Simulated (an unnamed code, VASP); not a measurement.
**ZrS2: VASP beside the unnamed code**

One calculation is typed for both programs; each brings its own data sets. How far apart do they land? The structure shown comes from an earlier run, which isn't shown and may have moved the atoms alone.

Calculated with the unnamed code; plane waves, with VASP 6.6.1 beside it; LDA.

### 1. The starting structure

Symmetry: P-3m1, No. 164, trigonal system. Conventional cell: a = 3.691 Å, b = 3.691 Å, c = 6.041 Å, α = 90.00°, β = 90.00°, γ = 120.00°. Nearest to Zr lie 6 S at 2.55 Å. Nearest to S lie 3 Zr at 2.55 Å. Farther neighbours and most contacts between anions are not listed.

### 2. The unnamed code: elastic constants, LDA

The unnamed code runs on its default PAW (the set named soft_2) files.

Elastic constants are differences of stresses under small strains, so they test the stress and the mesh.

File input.yaml:

```yaml
crystal:
  lattice:
    - [3.6913825498, 0.0, 0.0]
    - [-1.8456912749, 3.1968310632, 0.0]
    - [0.0, 0.0, 6.04107701]
  atoms:
    - { symbol: Zr, position: [0.0, 0.0, 0.0] }
    - { symbol: S, position: [0.6666666667, 0.3333333333, 0.7668103364] }
    - { symbol: S, position: [0.3333333333, 0.6666666667, 0.2331896636] }
kpoints:
  mp_grid: { grid: [9, 9, 4] }
hamiltonian:
  xc: lda
scf:
  occupations: { method: gaussian, width: 0.02 }
output:
  forces: true
  stress: true
  eigenvalues: true
elastic:
  mode: relaxed_ion
  stencil: two_point
```

Launch:

```sh
> dft run input.yaml --threads 4 --pin off --max-ram 8192MiB --backend cpu --events-out ev --progress --plain --runs-dir out
```

Numbers of over 12 decimals in the logs are rounded to 6 here.

The program printed:

```text
Engine: dft, aarch64-unknown-linux-gnu
Pseudopotentials: kind: paw
Pseudopotential: Zr, paw, valence charge 12, recommended cutoff 420 eV (normal), Zr.paw
Pseudopotential: S, paw, valence charge 6, recommended cutoff 420 eV (normal), S.paw
Functional definition: SPW92
  exchange = slater_x
  correlation = pw_c
Crystal: 3 atoms, lattice volume = 71.289 Å³
Basis set: ecut = 420 eV, 1389 PW (Γ)
Bands: 16, of which v1, the nominal top of the filled ones, is band 12 counted from 1 (11 counted from 0)
Symmetry: 12 space group operations
Space group: P-3m1 (ITA 164), of the structure as read, at distance tolerance 4.1e-5 Å
k-points: 43 of 324
Non-local potential: Zr, projectors of the file, l = 0: 3, l = 1: 2, l = 2: 2, l = 3: 2
Non-local potential: S, projectors of the file, l = 0: 2, l = 1: 2, l = 2: 2
PAW form: soft (Blöchl's): semilocal exchange-correlation on the pseudo side does not see the compensation charge
PAW frozen core: Zr, regenerated for the run's functional, and the local potential with it (the file was generated under x = pbe(κ = 0.804, μ = 0.219515), c = pbe(β = 0.066725))
PAW frozen core: S, regenerated for the run's functional, and the local potential with it (the file was generated under x = pbe(κ = 0.804, μ = 0.219515), c = pbe(β = 0.066725))
PAW one-centre angular grid: Zr, 590 points (default); XC on 64 Gauss nodes
PAW one-centre angular grid: S, 110 points (default); XC on 64 Gauss nodes
Initial density: superposition of atomic densities (neutral atoms: chi_scale 0, normalization atom), corrected by the library's trained network
Initial wavefunctions: pseudopotential atomic-orbital guess
Functional: x = slater, c = lda
SCF iter   1: F=—  HF=-5821.208537 eV  |F-HF|=—  |Δ(HF+E_count)|=         —  Δρ=6.63e-3  dr2=4.89e-2  ethr=1.77e-3  ⟨swp⟩=6.0  Hψ=3845  notcnv=0
preconditioner: auto → Resta (q_TF=auto, 2.276 Å⁻¹)  ε∞=6.3  [insulator: Δε(μ)=0.920 eV  Ē_g=7.632 eV  σ=0.020 eV  W_gap=1.00  n_scr=22 (ndim 8)  ℏωp=17.6 eV  f_vac=0.033  D(μ)=0.00/eV (n_scr^D=0)  ε∞_Penn≈6.3]
SCF iter   2: F=—  HF=-5821.199513 eV  |F-HF|=—  |Δ(HF+E_count)|=   9.02e-3  Δρ=2.89e-3  dr2=3.08e-3  ethr=2.04e-4  ⟨swp⟩=2.0  Hψ=1204  notcnv=0
SCF iter   3: F=—  HF=-5821.199038 eV  |F-HF|=—  |Δ(HF+E_count)|=   4.76e-4  Δρ=1.32e-3  dr2=8.51e-4  ethr=1.28e-5  ⟨swp⟩=1.0  Hψ=688  notcnv=0
SCF iter   4: F=—  HF=-5821.198937 eV  |F-HF|=—  |Δ(HF+E_count)|=   1.01e-4  Δρ=1.54e-4  dr2=3.08e-5  ethr=3.55e-6  ⟨swp⟩=1.9  Hψ=923  notcnv=0
SCF iter   5: F=—  HF=-5821.198942 eV  |F-HF|=—  |Δ(HF+E_count)|=   5.21e-6  Δρ=4.44e-5  dr2=1.94e-6  ethr=1.28e-7  ⟨swp⟩=2.8  Hψ=1103  notcnv=0
SCF iter   6: F=—  HF=-5821.198942 eV  |F-HF|=—  |Δ(HF+E_count)|=   6.36e-7  Δρ=7.05e-6  dr2=5.68e-8  ethr=8.06e-9  ⟨swp⟩=2.0  Hψ=930  notcnv=0
SCF iter   7: F=—  HF=-5821.198942 eV  |F-HF|=—  |Δ(HF+E_count)|=   3.09e-8  Δρ=1.48e-6  dr2=2.25e-9  ethr=2.37e-10  ⟨swp⟩=2.0  Hψ=944  notcnv=0
SCF iter   8: F=—  HF=-5821.198942 eV  |F-HF|=—  |Δ(HF+E_count)|=  9.35e-10  Δρ=3.68e-7  dr2=1.05e-10  ethr=9.36e-12  ⟨swp⟩=2.7  Hψ=1156  notcnv=0
SCF iter   9: F=—  HF=-5821.198942 eV  |F-HF|=—  |Δ(HF+E_count)|=  2.73e-11  Δρ=6.86e-8  dr2=3.98e-12  ethr=4.39e-13 (applied; sched 1.00e-12)  ⟨swp⟩=2.0  Hψ=961  notcnv=0
SCF iter  10: F=—  HF=-5821.198942 eV  |F-HF|=—  |Δ(HF+E_count)|=  1.82e-12  Δρ=1.28e-8  dr2=1.26e-13  ethr=1.66e-14 (applied; sched 1.00e-12)  ⟨swp⟩=2.4  Hψ=1063  notcnv=0
SCF iter  11: F=-5821.198942 eV  HF=-5821.198942 eV  |F-HF|=9.09e-13  |Δ(HF+E_count)|=    0.00e0  Δρ=2.37e-9  dr2=7.22e-15  ethr=1.00e-12  ⟨swp⟩=4.0  Hψ=2260  notcnv=0
SCF 1 converged in 11 iterations: F = -5821.198942 eV  dr2 = 7.22e-15
  greatest PAW one-centre occupation: 0.997 electrons in one spin orbital (limit 2), on the Zr atom at site 0 (counted from 0), in its partial waves of l = 0
relax step   1: F+E_penalty+E_count = -5821.19894243 eV  Δ(F+E_penalty+E_count) = +0.000e0 eV  max|allowed force component| = 1.752e-4 eV/Å  Δτ_max = 0.0000 Å  (11 SCF iters, accepted)
[...]
relax step   1: F+E_penalty+E_count = -5821.19888181 eV  Δ(F+E_penalty+E_count) = +0.000e0 eV  max|allowed force component| = 2.079e-2 eV/Å  Δτ_max = 0.0000 Å  (9 SCF iters, accepted)
[...]
relax step   2: F+E_penalty+E_count = -5821.19894010 eV  Δ(F+E_penalty+E_count) = -5.829e-5 eV  max|allowed force component| = 1.462e-4 eV/Å  Δτ_max = 0.0028 Å  (8 SCF iters, accepted)
[...]
relax step   3: F+E_penalty+E_count = -5821.19894010 eV  Δ(F+E_penalty+E_count) = -2.703e-9 eV  max|allowed force component| = 6.398e-7 eV/Å  Δτ_max = 0.0000 Å  (5 SCF iters, accepted)
iter 1 solved again at ethr=1.00e-12 eV; its pass at ethr=3.10e-3 eV (dr2=4.51e-14 eV) is discarded
SCF iter   1: F=—  HF=-5821.198940 eV  |F-HF|=—  |Δ(HF+E_count)|=         —  Δρ=6.13e-9  dr2=4.57e-14  ethr=1.00e-12  ⟨swp⟩=1.1  Hψ=8900  notcnv=0
SCF iter   2: F=-5821.198940 eV  HF=-5821.198940 eV  |F-HF|=2.73e-12  |Δ(HF+E_count)|=  9.09e-13  Δρ=4.16e-9  dr2=2.24e-14  ethr=1.00e-12  ⟨swp⟩=4.9  Hψ=5622  notcnv=0
SCF 29 converged in 2 iterations: F = -5821.198940 eV  dr2 = 2.24e-14
SCF converged after 10 iterations
Free energy (F): -5821.198942 eV
Harris-Foulkes:  -5821.198942 eV  (|F-HF|=0.00e0)
Internal energy: -5821.198942 eV  (E = F + TS)
E sigma→0 (E₀):  -5821.198942 eV
Fermi energy:    6.705216 eV
--- Per-component energies (eV) ---
  E_band       = -184.124457
  E_kinetic    = 547.247878
  E_local      = -1417.901918  (includes V_loc(G=0)·N_el)
  E_nonlocal   = 140.800345
  E_hartree    = 502.949146
  E_xc         = -353.432415
  E_vxc        = -366.597573  (∫ρ·V_xc dr)
  E_paw        = -3986.039440  (= ΣΔE_a)
  E_vpaw       = -93.571507  (= ΣTr[D̂ρ^β])
  E_aug_tail   = 0.000025  (compensation charges beyond the density's cutoff)
  E_ewald      = -1255.499360
  E_core_change = 0.676796  (= ΣΔE_core)
  E_smearing   = -0.000000  (= −TS)
  E_closure    = 0.000000  (closes the sum)
  Σ components = -5821.198942   (vs F -5821.198942, Δ=0.00e0)
--- Forces (eV/Å), atoms counted from 1 ---
  atom   1  Zr     0.00000000     0.00000000     0.00000000
  atom   2  S      0.00000000     0.00000000    -0.00000000
  atom   3  S      0.00000000    -0.00000000     0.00000000
  max |Σ_I F_I| component: 1.85e-17 eV/Å
--- Stress (GPa, compression-positive) ---
       -3.926387       0.000000       0.000000
        0.000000      -3.926387       0.000000
        0.000000       0.000000      -1.436193
  P = ⅓ Tr σ = -3.0963 GPa (-30.963 kbar)
--- Band table (eV; the first three rows and the last of 43) ---
  k-point 0: bands = [... 8 lower, 3.3011, 6.1011, 6.1011, 6.1268, 7.6723, 7.6723, 8.6182, 11.3206]
  k-point 1: bands = [... 8 lower, 3.3131, 5.3907, 6.0560, 6.0560, 7.6595, 7.6595, 8.8223, 11.4584]
  k-point 2: bands = [... 8 lower, 3.3253, 4.5942, 6.0118, 6.0118, 7.6464, 7.6464, 8.9261, 11.6053]
  k-point 42: bands = [... 8 lower, 3.0679, 4.3557, 4.4594, 4.4594, 8.3373, 9.0986, 9.0986, 11.6971]
--- Elastic constants: 3 strain directions × 2 members + reference (group order 12) ---
  dense FFT box of the reference and of every strained cell: 25×25×45
  strains applied: 11, 33, 23; error gains: componentwise 1.00 (the most a stress slope's error grows in a printed constant), spectral 1.41 (1 for all six strains in a standard setting)
  reference relaxed by the batch: 3 steps; max|allowed force component| 1.75e-4 eV/Å at the deck's positions, 9.48e-10 at the last accepted step, 3.90e-9 by the solve of record
  largest displacement 1.6e-5 Å; the constants are those of the deck's cell at these positions:
  atoms:
    - { symbol: Zr, position: [0, 0.0, 0.0] }
    - { symbol: S, position: [0.666667, 0.333333, 0.766808] }
    - { symbol: S, position: [0.333333, 0.666667, 0.233192] }
  C = ∂σ_k/∂η_j (tension-positive GPa; Voigt order 11 22 33 23 13 12):
       114.045     15.517     -5.142     -0.097      0.000      0.000
        15.517    114.045     -5.142      0.097      0.000      0.000
        -2.652     -2.652      2.677     -0.000      0.000      0.000
        -0.098      0.098      0.000      3.561      0.000      0.000
         0.000      0.000      0.000      0.000      3.561     -0.098
         0.000      0.000      0.000      0.000     -0.097     49.264
  reference stress σ⁰ (GPa):      3.926      3.926      1.436     -0.000     -0.000     -0.000
  C* (energy form; C + prestress term) asymmetry max|C*_kj − C*_jk| = 1.163e-3 GPa — a small one proves nothing (zero by symmetry where the batch's group is 432, −43m or m−3m); a large one is finite-difference/SCF noise where every solve meets its electron count
  moduli (Voigt/Reuss/Hill, GPa): K = 27.36/2.10/14.73   G = 26.15/4.46/15.30   E = 34.10   ν = 0.114
  mechanically stable: yes (min eigenvalue of sym C = 2.44 GPa)
  strain η (Voigt 11):  stress-route row diagonal C_11 = 114.04 GPa, energy-path curvature d²(F+E_count+ΔE)/dδ²/Ω₀ = 114.04 GPa
         δ    σ_11 (GPa)             F (eV)   n_scf  n_hpsi   n_pw
    -2.000e-3       3.6969       -5821.2023316       2   15853   1406   relax 4 steps, max|allowed force component| 9.23e-6 eV/Å
     2.000e-3       4.1531       -5821.1953476       2   15879   1408   relax 3 steps, max|allowed force component| 9.51e-7 eV/Å
  strain η (Voigt 33):  stress-route row diagonal C_33 = 2.68 GPa, energy-path curvature d²(F+E_count+ΔE)/dδ²/Ω₀ = 2.66 GPa
         δ    σ_33 (GPa)             F (eV)   n_scf  n_hpsi   n_pw
    -2.000e-3       1.4303       -5821.2002146       2    7088   1406   relax 3 steps, max|allowed force component| 4.37e-8 eV/Å
     2.000e-3       1.4410       -5821.1976627       2    7123   1410   relax 3 steps, max|allowed force component| 8.37e-8 eV/Å
  strain η (Voigt 23):  stress-route row diagonal C_44 = 3.56 GPa, energy-path curvature d²(F+E_count+ΔE)/dδ²/Ω₀ = 2.21 GPa
         δ    σ_23 (GPa)             F (eV)   n_scf  n_hpsi   n_pw
    -2.000e-3      -0.0071       -5821.1989402       2   15880   1406   relax 3 steps, max|allowed force component| 3.28e-5 eV/Å
     2.000e-3       0.0071       -5821.1989401       2   15870   1406   relax 3 steps, max|allowed force component| 6.40e-7 eV/Å
```

It took 33 s on 4 threads of Arm Neoverse V2, shared host; peak memory 0.43 GiB.

In the SCF lines HF is the Harris–Foulkes energy and dr2 the Hartree energy of the density residual, in eV; the loop may stop once dr2 is under the threshold and the program's other checks hold. Hψ counts applications of the Hamiltonian.

[end of part 1 of 2]

[Lines on the potential files, build, host, timing and source positions are cut from VASP's logs without a mark.]

[Logs are printed without paths, hosts, clocks, repeated set-up lines and the standing remarks that a program may print on its own settings, such as how far it seeks lower states.]

[Hosts, paths, dates, database ids (printed as entryN), source tags and the programs' standing remarks are cut or masked in the printed files.]

[VASP runs that did not converge can be left out without a line of their own.]
